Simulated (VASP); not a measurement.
# Mg3Si4H2O12 (Talc) with PBEsol: from relaxation to properties

Wanted: the relaxed cell of Mg3Si4H2O12 (Talc) and its properties. The steps: full relaxation (PBEsol), second relaxation, density, ELF and potential (PBEsol), bands along the symmetry lines (PBEsol), density of states (PBEsol), dielectric tensor and Born charges (PBEsol) and optical spectrum (PBEsol). The start is a cell from a database of measured crystal structures.

Main program and level: VASP 6.6.1; PBEsol; plane waves and PAW (Mg, Si, H, O).

Report form: the programs' logs are mostly left out.

### Step 1. Set-up

The cell holds 21 atoms: 3 Mg, 4 Si, 2 H and 12 O. Cell: a = 5.290 Å, b = 5.291 Å, c = 9.460 Å, α = 85.3°, β = 81.3°, γ = 60.1°.

### Step 2. Full relaxation (PBEsol)

The start need not lie at this functional's minimum. ISIF = 3 frees volume, shape and positions, and EDIFFG sets the threshold on forces and stress at which the search stops. PBEsol restores the gradient expansion of exchange and is tuned for the cells of solids.

The input, INCAR:

```
SYSTEM = Mg3Si4H2O12
PREC = Accurate
ENCUT = 520
EDIFF = 1E-06
NELM = 100
ISMEAR = 0
SIGMA = 0.05
LREAL = Auto
ALGO = Fast
GGA = PS
NBANDS = 69
LORBIT = 11
LWAVE = .FALSE.
LCHARG = .FALSE.
KPAR = 4
NCORE = 2
IBRION = 2
NSW = 60
ISIF = 3
EDIFFG = -0.01
```

The input, POSCAR:

```
Mg3Si4H2O12
1.0
    5.2900000000      0.0000000000      0.0000000000
    2.6377955456      4.5864943416      0.0000000000
    1.4276631045      0.0781915953      9.3513241915
Mg Si H O
3 4 2 12
Direct
    0.0000000000      0.0000000000      0.0000000000
    0.3332000000      0.3333600000      0.9999400000
    0.6668000000      0.6666400000      0.0000600000
    0.2573200000      0.9948200000      0.2909300000
    0.7426800000      0.0051800000      0.7090700000
    0.5899700000      0.3282600000      0.2910800000
    0.4100300000      0.6717400000      0.7089200000
    0.9500000000      0.6620000000      0.2030000000
    0.0500000000      0.3380000000      0.7970000000
    0.6353000000      0.3312000000      0.1176000000
    0.3647000000      0.6688000000      0.8824000000
    0.9704000000      0.6652000000      0.1126000000
    0.0296000000      0.3348000000      0.8874000000
    0.3032000000      0.9976000000      0.1176000000
    0.6968000000      0.0024000000      0.8824000000
    0.9088000000      0.1426000000      0.3481000000
    0.0912000000      0.8574000000      0.6519000000
    0.3907000000      0.1782000000      0.3494000000
    0.6093000000      0.8218000000      0.6506000000
    0.4270000000      0.6602000000      0.3484000000
    0.5730000000      0.3398000000      0.6516000000
```

The input, KPOINTS:

```
Automatic mesh
0
Gamma
4 4 2
0 0 0
```

Potentials, in the order of the species: Mg, Si, H and O (PBE family, release 64).

Run with:

```console
$ mpirun -np 8 vasp_std
```

Elapsed: 22 min, on 8 MPI ranks of Intel Xeon Platinum 8259CL at 2.50GHz (Skylake/Cascade Lake), shared host; peak memory 2.6 GiB; 2.8 h of CPU time.

The gap is read on the k-mesh alone, so it is an upper bound where the band edges lie off the mesh. The bonds form layers, held to each other by dispersion, which PBEsol lacks, so the spacing between them is unreliable. The PAW data sets were made with PBE, which is usual practice but a small mismatch for other functionals. The run keeps the 2 symmetry operations of its start, so it cannot find a distortion of lower symmetry.

Step by step (22 of 54):

| step | energy less that of the first step (eV) | largest force (eV/Å) | pressure (GPa) | volume (Å³) |
| --- | --- | --- | --- | --- |
| 1 | 0.0000 | 10.2693 | 6.56 | 226.89 |
| 4 | 1.8634 | 7.1692 | -2.87 | 232.90 |
| 6 | -1.1024 | 0.8983 | 1.84 | 228.39 |
| 9 | -1.1185 | 0.6037 | -1.29 | 232.23 |
| 11 | -1.1370 | 0.3270 | -0.72 | 231.36 |
| 14 | -1.1481 | 0.1985 | 0.05 | 230.63 |
| 16 | -1.1498 | 0.0958 | -0.03 | 230.61 |
| 19 | -1.1542 | 0.0652 | 0.00 | 230.43 |
| 21 | -1.1544 | 0.0360 | -0.01 | 230.41 |
| 24 | -1.1547 | 0.0324 | 0.07 | 230.38 |
| 26 | -1.1549 | 0.0700 | 0.06 | 230.48 |
| 29 | -1.1551 | 0.0375 | 0.01 | 230.62 |
| 31 | -1.1554 | 0.0598 | -0.11 | 230.84 |
| 34 | -1.1559 | 0.0272 | 0.01 | 230.93 |
| 36 | -1.1562 | 0.0317 | 0.11 | 231.00 |
| 39 | -1.1565 | 0.0394 | 0.17 | 231.26 |
| 41 | -1.1568 | 0.0354 | 0.01 | 231.61 |
| 44 | -1.1570 | 0.0338 | -0.10 | 231.86 |
| 46 | -1.1572 | 0.0234 | -0.05 | 231.89 |
| 49 | -1.1573 | 0.0151 | 0.06 | 231.85 |
| 51 | -1.1574 | 0.0194 | 0.01 | 231.95 |
| 54 | -1.1575 | 0.0094 | -0.01 | 232.04 |

| cell as run | before | after | change |
| --- | --- | --- | --- |
| a (Å) | 5.290 | 5.306 | +0.3 % |
| b (Å) | 5.291 | 5.306 | +0.3 % |
| c (Å) | 9.460 | 9.617 | +1.7 % |
| α (°) | 85.27 | 85.36 | +0.1 % |
| β (°) | 81.32 | 81.44 | +0.1 % |
| γ (°) | 60.10 | 60.07 | -0.0 % |
| volume (Å³/atom) | 10.80 | 11.05 | +2.3 % |

The atoms that moved most (Å, as changes of fractional coordinates times the final cell):

| atom | dx | dy | dz | length |
| --- | --- | --- | --- | --- |
| H9 | 0.013 | -0.016 | -0.089 | 0.091 |
| H8 | -0.013 | 0.016 | 0.089 | 0.091 |
| O19 | 0.010 | -0.023 | 0.038 | 0.046 |
| O18 | -0.010 | 0.023 | -0.038 | 0.046 |
| Si7 | -0.004 | -0.001 | 0.043 | 0.043 |
| Si6 | 0.004 | 0.001 | -0.043 | 0.043 |
| Si5 | -0.002 | 0.000 | 0.042 | 0.042 |
| Si4 | 0.002 | 0.000 | -0.042 | 0.042 |

The relaxed structure:

```
Mg Si H O
1.0
     5.30648    0.00103   -0.00027
     2.64691    4.59904   -0.00127
     1.43162    0.07635    9.50907
Mg Si H O
3 4 2 12
Direct
  0.00000 0.00000 0.00000
  0.33276 0.33365 0.00008
  0.66724 0.66635 0.99992
  0.25878 0.99491 0.28649
  0.74122 0.00509 0.71351
  0.59176 0.32845 0.28656
  0.40824 0.67155 0.71344
  0.94339 0.66524 0.21233
  0.05661 0.33476 0.78767
  0.63616 0.33140 0.11489
  0.36384 0.66860 0.88511
  0.97125 0.66519 0.10999
  0.02875 0.33481 0.89001
  0.30404 0.99748 0.11485
  0.69596 0.00252 0.88515
  0.91010 0.13796 0.34450
  0.08990 0.86204 0.65550
  0.38737 0.18318 0.34538
  0.61263 0.81682 0.65462
  0.43278 0.66076 0.34511
  0.56722 0.33924 0.65489
```

A gap read on the k-mesh alone can miss the band edges.

Numbers from this step:

* electrons: 96
* bands: 69
* irreducible k-points: 20
* symmetry operations: 2
* free energy (TOTEN): -152.5967 eV
* Fermi energy: 1.286 eV
* pressure: -0.01135 GPa
* metallic: no
* valence top at k: 0, 0, 0
* conduction bottom at k: 0, 0, 0
* least direct gap at k: 0, 0, 0
* SCF cycles over all ionic steps: 334
* gap on the k-mesh: 5.225 eV
* least direct gap on the k-mesh: 5.225 eV

It ends with a largest force of 0.009 eV/Å and a pressure of -0.01 GPa. The volume lies +2.3 % from that of the database's start.

### Step 3. Second relaxation

A relaxation keeps the plane waves of the cell it began with, so it is repeated from the new cell, on a basis made for it.

INCAR is that of step 2.

The input, POSCAR:

```
Mg3Si4H2O12
1.0
    5.3064839953      0.0010325878     -0.0002659038
    2.6469146922      4.5990359472     -0.0012745897
    1.4316154895      0.0763460792      9.5090657160
Mg Si H O
3 4 2 12
Direct
    0.0000000000      0.0000000000      0.0000000000
    0.3327552629      0.3336483735      0.0000784433
    0.6672447371      0.6663516265      0.9999215567
    0.2587767864      0.9949074565      0.2864896943
    0.7412232136      0.0050925435      0.7135103057
    0.5917590999      0.3284500277      0.2865641775
    0.4082409001      0.6715499723      0.7134358225
    0.9433944591      0.6652383398      0.2123341176
    0.0566055409      0.3347616602      0.7876658824
    0.6361581501      0.3314004489      0.1148928442
    0.3638418499      0.6685995511      0.8851071558
    0.9712460305      0.6651873711      0.1099916313
    0.0287539695      0.3348126289      0.8900083687
    0.3040360138      0.9974795086      0.1148465574
    0.6959639862      0.0025204914      0.8851534426
    0.9101017047      0.1379583435      0.3445013154
    0.0898982953      0.8620416565      0.6554986846
    0.3873669884      0.1831762006      0.3453819710
    0.6126330116      0.8168237994      0.6546180290
    0.4327834380      0.6607620031      0.3451108651
    0.5672165620      0.3392379969      0.6548891349
```

KPOINTS is that of step 2.

Run with:

```console
$ mpirun -np 8 vasp_std
```

The job ended after 2.2 min (8 MPI ranks; peak memory 2.6 GiB; 18 min of CPU time).

Little changed from the start: no atom moved by 0.005 Å and no cell edge by 0.1 %.

Numbers from this step:

```
free energy (TOTEN)             : -152.6053 eV
pressure                        : 0.02540 GPa
SCF cycles over all ionic steps : 28
gap on the k-mesh               : 5.226 eV
least direct gap on the k-mesh  : 5.226 eV
```

It ends with a largest force of 0.006 eV/Å and a pressure of 0.03 GPa. The volume moved by only 0.01 %, so the volume is settled.

### Step 4. Density, ELF and potential (PBEsol)

A single point on the relaxed cell gives a clean self-consistent state, with density, ELF and potential written out.

Changes to INCAR since step 3:

```diff
@@ -13,8 +13,6 @@
 LWAVE = .FALSE.
-LCHARG = .FALSE.
-KPAR = 4
+LCHARG = .TRUE.
 NCORE = 2
-IBRION = 2
-NSW = 60
-ISIF = 3
-EDIFFG = -0.01
+ISIF = 2
+LELF = .TRUE.
+LVHAR = .TRUE.
```

The input, POSCAR:

```
Mg3Si4H2O12
1.0
    5.3062335910      0.0013240405     -0.0001091413
    2.6470423934      4.5986763247     -0.0015736300
    1.4318331714      0.0756363837      9.5094615427
Mg Si H O
3 4 2 12
Direct
    0.0000000000      0.0000000000      0.0000000000
    0.3327420992      0.3336679293      0.0000812906
    0.6672579008      0.6663320707      0.9999187094
    0.2588204334      0.9949050573      0.2864523463
    0.7411795666      0.0050949427      0.7135476537
    0.5917058925      0.3284551229      0.2865506526
    0.4082941075      0.6715448771      0.7134493474
    0.9434739278      0.6652340162      0.2123475983
    0.0565260722      0.3347659838      0.7876524017
    0.6360072144      0.3314487828      0.1148851598
    0.3639927856      0.6685512172      0.8851148402
    0.9712554959      0.6652151427      0.1100001432
    0.0287445041      0.3347848573      0.8899998568
    0.3041166327      0.9974337901      0.1148362639
    0.6958833673      0.0025662099      0.8851637361
    0.9101067275      0.1379290169      0.3444879478
    0.0898932725      0.8620709831      0.6555120522
    0.3873804087      0.1831632470      0.3453335116
    0.6126195913      0.8168367530      0.6546664884
    0.4327805601      0.6607877724      0.3450296409
    0.5672194399      0.3392122276      0.6549703591
```

KPOINTS is that of step 3.

Run with:

```console
$ mpirun -np 8 vasp_std
```

Wall time 96 s (8 MPI ranks); peak memory 1.4 GiB.

Numbers from this step:

```
SCF cycles                     : 16
bands                          : 72
Fermi energy                   : 1.337 eV
pressure                       : 0.009468 GPa
gap on the k-mesh              : 5.225 eV
least direct gap on the k-mesh : 5.225 eV
```

Valence electrons inside each PAW sphere by angular momentum. Sphere charges, by row:

| atom | s (e) | p (e) | d (e) | tot (e) |
| --- | --- | --- | --- | --- |
| Mg1 | 0.143 | 0.175 | 0.077 | 0.395 |
| Mg2 | 0.143 | 0.176 | 0.078 | 0.396 |
| Mg3 | 0.143 | 0.176 | 0.078 | 0.396 |
| Si4 | 0.65 | 0.989 | 0 | 1.639 |
| Si5 | 0.65 | 0.989 | 0 | 1.639 |
| Si6 | 0.65 | 0.988 | 0 | 1.638 |
| Si7 | 0.65 | 0.988 | 0 | 1.638 |
| H8 | 0.61 | 0.122 | 0 | 0.733 |
| H9 | 0.61 | 0.122 | 0 | 0.733 |
| O10 | 1.546 | 3.616 | 0 | 5.162 |
| O11 | 1.546 | 3.616 | 0 | 5.162 |
| O12 | 1.543 | 3.62 | 0 | 5.163 |
| O13 | 1.543 | 3.62 | 0 | 5.163 |
| O14 | 1.546 | 3.616 | 0 | 5.162 |
| O15 | 1.546 | 3.616 | 0 | 5.162 |
| O16 | 1.545 | 3.658 | 0 | 5.204 |
| O17 | 1.545 | 3.658 | 0 | 5.204 |
| O18 | 1.545 | 3.657 | 0 | 5.203 |
| O19 | 1.545 | 3.657 | 0 | 5.203 |
| O20 | 1.546 | 3.658 | 0 | 5.203 |
| O21 | 1.546 | 3.658 | 0 | 5.203 |

Electrostatic potential energy in the ac plane at fractional y = 0.328, with atoms of Mg and Si and H and O within 0.2 Å of it. With pseudopotentials it is smooth inside the atoms' cores, unlike the true potential.

Ten even steps from '_' (-51 eV) to '@' (8 eV), each cell a mean:
```
%%%%%%**++++++##%%@@@@@@@@@@%%
..--##%%##****%%@@@@@@@@@@%%==
____**@@%%%%%%@@@@@@@@@@@@%%::
::::##@@@@@@@@@@@@@@@@@@@@@@**
++++%%@@@@@@@@@@@@@@@@@@@@@@%%
****%%@@@@@@@@@@@@@@@@@@@@@@%%
%%%%@@@@@@@@@@##++**@@@@@@@@@@
@@@@@@@@@@@@%%--____**@@@@@@@@
@@@@@@@@@@@@@@==____++@@@@@@@@
@@@@@@@@@@@@@@%%**++%%@@@@@@@@
@@@@@@@@@@@@@@@@@@@@@@@@@@@@@@
@@@@@@@@@@@@@@@@@@@@@@@@@@@@@@
@@@@@@@@@@@@@@@@@@@@@@@@@@@@@@
@@@@@@@@@@@@@@@@@@@@@@@@@@@@@@
@@@@@@@@@@%%%%######%%@@@@@@@@
@@@@@@@@%%####==....++%%%%@@@@
@@@@@@@@%%%%**..______**%%@@@@
@@@@@@@@@@@@##--______++%%@@@@
@@@@@@@@@@@@%%##==::==##%%@@@@
@@@@@@@@@@@@@@%%**==**%%@@@@@@
@@@@@@@@@@@@@@%%--____**@@@@@@
@@@@@@%%####%%%%==____++@@@@@@
@@@@%%**++++**%%%%****%%@@@@@@
@@@@%%**++==++##%%@@@@@@@@@@@@
```
Columns run along a (5.3 Å; values clipped at the 3rd and 97th percentile), rows up along c (9.6 Å). Atoms in or near the plane, at fractional coordinates: Mg at (0.33, 0.00), Si at (0.59, 0.29), H at (0.06, 0.79), O at (0.64, 0.11), O at (0.03, 0.89), O at (0.57, 0.65).

ELF in the ac plane at fractional y = 0.328, with atoms of Mg and Si and H and O within 0.2 Å of it. It is the smooth field of the valence electrons, not physical close to the nuclei.

Ten even steps from '0' (0.00) to '9' (0.96), each cell a mean:
```
776300000000157
788720000000488
468720000000478
777520000000257
997300000000027
997201344421004
463003677763100
000004785686200
000004786687300
000002688886200
000000256763100
000000001110000
001332000000000
003665310013431
014787531135663
114788741146764
103678741036664
001345421113332
000011136763100
000000268886300
000000478568510
000000488668620
000000268888510
210000013553111
```
Columns run along a (5.3 Å), rows up along c (9.6 Å). Atoms in or near the plane, at fractional coordinates: Mg at (0.33, 0.00), Si at (0.59, 0.29), H at (0.06, 0.79), O at (0.64, 0.11), O at (0.03, 0.89), O at (0.57, 0.65).

Valence density in the ac plane at fractional y = 0.328, with atoms of Mg and Si and H and O within 0.2 Å of it. It is the smooth field of the valence electrons, not physical close to the nuclei.

Ten steps, logarithmic in the rise over the least value, from '0' (0.0 e/Å³) to '9' (7.1 e/Å³), each cell a mean:
```
553211111112235
986321111111357
997421111111258
886321111111246
665211122111124
453211234321112
121112467642111
000012589963110
000012479974210
000001357753100
000000123332100
000000011111000
001111111111110
011233211122211
112455432233332
112466543344442
112355541034432
111233432133322
111112234543211
111111246775311
111111358996421
111111257997421
111111235775321
222111122333222
```
Columns run along a (5.3 Å), rows up along c (9.6 Å). Atoms in or near the plane, at fractional coordinates: Mg at (0.33, 0.00), Si at (0.59, 0.29), H at (0.06, 0.79), O at (0.64, 0.11), O at (0.03, 0.89), O at (0.57, 0.65).

In this run the pressure is 0.01 GPa, small enough to go on.

### Step 5. Bands along the symmetry lines (PBEsol)

The mesh alone shows little of the dispersion and can miss band extrema, so KPOINTS_OPT adds a path through the symmetry points after the self-consistent cycle.

The input, INCAR:

```
SYSTEM = Mg3Si4H2O12
PREC = Accurate
ENCUT = 520
EDIFF = 1E-06
NELM = 100
ISMEAR = 0
SIGMA = 0.05
LREAL = Auto
ALGO = Fast
GGA = PS
NBANDS = 94
LORBIT = 11
LWAVE = .FALSE.
LCHARG = .FALSE.
KPAR = 4
NCORE = 2
```

POSCAR is that of step 4.

KPOINTS is that of step 4.

The input, KPOINTS_OPT:

```
Line mode
12
Line-mode
Reciprocal
  0.00000000   0.00000000  -0.50000000 X
  0.00000000   0.00000000   0.00000000 GAMMA

  0.00000000   0.00000000   0.00000000 GAMMA
  0.00000000  -0.50000000   0.00000000 Y

  0.00000000  -0.50000000  -0.50000000 L
  0.00000000   0.00000000   0.00000000 GAMMA

  0.00000000   0.00000000   0.00000000 GAMMA
 -0.50000000   0.00000000   0.00000000 Z

 -0.50000000   0.00000000  -0.50000000 N
  0.00000000   0.00000000   0.00000000 GAMMA

  0.00000000   0.00000000   0.00000000 GAMMA
 -0.50000000  -0.50000000   0.00000000 M

 -0.50000000  -0.50000000  -0.50000000 R
  0.00000000   0.00000000   0.00000000 GAMMA
```

Run with:

```console
$ mpirun -np 8 vasp_std
```

Run time: 4.2 min. Hardware: 8 MPI ranks; peak memory 3.7 GiB; 33 min of CPU time.

Numbers from this step:

```
SCF cycles                        : 15
bands                             : 94
Fermi energy                      : 1.298 eV
pressure                          : 0.03027 GPa
least gap on mesh and path        : 5.226 eV
least direct gap on mesh and path : 5.226 eV
```

The electronic bands at the labelled points (eV, zero at the valence-band top; v1 is the highest filled band, c1 the lowest empty one):

| point | v4 | v3 | v2 | v1 | c1 | c2 | c3 | c4 |
| --- | --- | --- | --- | --- | --- | --- | --- | --- |
| X | -0.03 | -0.02 | -0.02 | 0.00 | 5.81 | 5.94 | 8.24 | 8.24 |
| 0.55 of the way | -0.03 | -0.02 | -0.02 | 0.00 | 5.38 | 6.45 | 8.19 | 8.25 |
| Γ | -0.03 | -0.02 | -0.02 | 0.00 | 5.23 | 6.68 | 8.14 | 8.25 |
| 0.45 of the way | -0.31 | -0.29 | -0.29 | -0.07 | 5.93 | 7.14 | 8.38 | 8.60 |
| Y | -0.60 | -0.45 | -0.30 | -0.20 | 7.48 | 7.64 | 8.09 | 8.37 |
| jump to L | -0.55 | -0.44 | -0.32 | -0.15 | 7.59 | 7.69 | 7.90 | 8.23 |
| 0.45 of the way | -0.38 | -0.35 | -0.29 | -0.08 | 6.34 | 7.05 | 8.44 | 8.64 |
| Γ | -0.03 | -0.02 | -0.02 | 0.00 | 5.23 | 6.68 | 8.14 | 8.25 |
| 0.45 of the way | -0.36 | -0.32 | -0.27 | -0.05 | 5.93 | 7.13 | 8.44 | 8.53 |
| Z | -0.52 | -0.48 | -0.39 | -0.14 | 7.47 | 7.71 | 7.95 | 8.40 |
| jump to N | -0.55 | -0.41 | -0.37 | -0.10 | 7.56 | 7.66 | 7.93 | 8.29 |
| 0.45 of the way | -0.41 | -0.37 | -0.34 | -0.06 | 6.27 | 7.16 | 8.38 | 8.65 |
| Γ | -0.03 | -0.02 | -0.02 | 0.00 | 5.23 | 6.68 | 8.14 | 8.25 |
| 0.45 of the way | -0.31 | -0.30 | -0.26 | -0.07 | 5.94 | 7.13 | 8.36 | 8.65 |
| M | -0.60 | -0.45 | -0.31 | -0.17 | 7.47 | 7.73 | 7.96 | 8.52 |
| jump to R | -0.58 | -0.42 | -0.33 | -0.19 | 7.64 | 7.66 | 7.80 | 8.42 |
| 0.45 of the way | -0.39 | -0.38 | -0.30 | -0.09 | 6.27 | 7.16 | 8.42 | 8.65 |
| Γ | -0.03 | -0.02 | -0.02 | 0.00 | 5.23 | 6.68 | 8.14 | 8.25 |

Of the projections kept (Mg, Si, H, O), the largest for each band there; the rest of the weight can lie on other orbitals:

| point | v4 | v3 | v2 | v1 | c1 | c2 | c3 | c4 |
| --- | --- | --- | --- | --- | --- | --- | --- | --- |
| X | O 0.99 | O 0.97 | O 0.99 | O 0.97 | O 0.68 | O 0.74 | Si 0.62 | Si 0.68 |
| Γ | O 0.99 | O 0.98 | O 0.99 | O 0.97 | O 0.67 | O 0.72 | Si 0.55 | Si 0.69 |
| Y | O 0.99 | O 0.96 | O 0.97 | O 0.97 | O 0.78 | O 0.74 | O 0.67 | O 0.59 |
| L | O 0.98 | O 0.97 | O 0.97 | O 0.97 | O 0.76 | O 0.80 | O 0.62 | O 0.66 |
| Γ | O 0.99 | O 0.98 | O 0.99 | O 0.97 | O 0.67 | O 0.72 | Si 0.55 | Si 0.69 |
| Z | O 0.98 | O 0.97 | O 0.97 | O 0.97 | O 0.78 | O 0.71 | O 0.71 | O 0.59 |

The path finds the gap of the mesh within 0.02 eV, so the mesh comes close to both band edges.

### Step 6. Density of states (PBEsol)

Here the states are counted by energy and projected on the atoms. The mesh is finer than in the run before.

Changes to INCAR since step 5:

```diff
@@ -5,3 +5,3 @@
 NELM = 100
-ISMEAR = 0
+ISMEAR = -5
 SIGMA = 0.05
@@ -14,3 +14,3 @@
 LCHARG = .FALSE.
-KPAR = 4
-NCORE = 2
+KPAR = 8
+NEDOS = 2001
```

POSCAR is that of step 5.

The input, KPOINTS:

```
Automatic mesh
0
Gamma
6 6 3
0 0 0
```

Run with:

```console
$ mpirun -np 8 vasp_std
```

Run time: 3.6 min. Hardware: 8 MPI ranks; peak memory 6.9 GiB; 29 min of CPU time.

Numbers from this step:

```yaml
irreducible_k_points: 56
free_energy_toten: -152.6054 eV
fermi_energy: 1.086 eV
pressure: 0.03110 GPa
gap_on_the_k_mesh: 5.226 eV
least_direct_gap_on_the_k_mesh: 5.226 eV
```

The density of states has structure finer than the step of the table below, so its rows give means over 1 eV, whole bins alone (the curve runs from -12.0 to 9.27 eV). Peaks (eV: height): total -4.8: 16.5, -3.3: 20.0, -1.0: 24.4, -0.1: 16.4; O p -3.3: 10.0, -1.9: 9.95, -0.5: 17.0, -0.1: 11.9; Si p -5.5: 0.849, -4.8: 2.53, -4.1: 1.26, 9.2: 1.56; O s -4.1: 0.707, 8.3: 0.954, 8.6: 0.951, 9.2: 1.02; H s -5.9: 0.388, -5.5: 1.47, -5.0: 0.755.

States under -12.0 eV and over 9.3 eV are left out. Table of density of states by energy, zero at the valence-band top; means over each step; 7 of 8 lines; values in states/eV/cell:

| energy (eV) | total | O p | Si p | O s | H s | Mg p | Si s |
| --- | --- | --- | --- | --- | --- | --- | --- |
| -10 | 0 | 0 | 0 | 0 | 0 | 0 | 0 |
| -9 | 0.411 | 0.183 | 0.0183 | 0.0104 | 0 | 4.0e-4 | 0.125 |
| -8 | 2.99 | 1.39 | 0.205 | 0.0947 | 3.3e-4 | 0.00288 | 0.762 |
| -7 | 0.904 | 0.444 | 0.0847 | 0.0307 | 7.3e-4 | 9.3e-4 | 0.179 |
| -6 | 3.86 | 1.99 | 0.391 | 0.105 | 0.126 | 0.0106 | 0.371 |
| -5 | 8.86 | 5.00 | 1.19 | 0.0951 | 0.407 | 0.0647 | 0.0530 |
| -4 | 6.89 | 3.50 | 0.550 | 0.251 | 0.106 | 0.0698 | 0.151 |
| -3 | 8.23 | 4.34 | 0.296 | 0.223 | 0.0632 | 0.0381 | 0.0458 |
| -2 | 12.2 | 7.56 | 0.157 | 0.0742 | 0.0364 | 0.0725 | 0.0221 |
| -1 | 19.9 | 13.4 | 0.148 | 0.0912 | 0.0150 | 0.176 | 0.0221 |
| 0 | 7.52 | 5.40 | 0.0203 | 0.0151 | 8.7e-4 | 0.0429 | 0.00261 |
| 1 | 0 | 0 | 0 | 0 | 0 | 0 | 0 |
| 2 | 0 | 0 | 0 | 0 | 0 | 0 | 0 |
| 3 | 0 | 0 | 0 | 0 | 0 | 0 | 0 |
| 4 | 0 | 0 | 0 | 0 | 0 | 0 | 0 |
| 5 | 0.0187 | 0.00117 | 1.0e-5 | 0.00357 | 8.3e-5 | 1.0e-5 | 9.5e-4 |
| 6 | 0.665 | 0.0748 | 0.00339 | 0.109 | 0.00354 | 0.00289 | 0.0292 |
| 7 | 2.24 | 0.407 | 0.0228 | 0.254 | 0.0207 | 0.0188 | 0.0598 |
| 8 | 3.38 | 0.526 | 0.179 | 0.349 | 0.0308 | 0.0274 | 0.307 |

The gap on this mesh is 5.23 eV. In the top eV of the valence band the largest shares in the PAW spheres are O p 70 %. The rest lies in smaller channels or between the spheres.

(Continued in part 2 of 2.)

[Lines on the potential files, build, host, timing and source positions are cut from VASP's logs without a mark.]

[Logs are printed without paths, hosts, clocks, repeated set-up lines and the standing remarks that a program may print on its own settings, such as how far it seeks lower states.]

[Hosts, paths, dates, database ids (printed as entryN), source tags and the programs' standing remarks are cut or masked in the printed files.]

[A measured line is paired with the nearest computed mode of its activity, which favours agreement.]

[In band tables of VASP the shares of atoms and orbitals are scaled to a sum of 1 inside the atoms' spheres.]
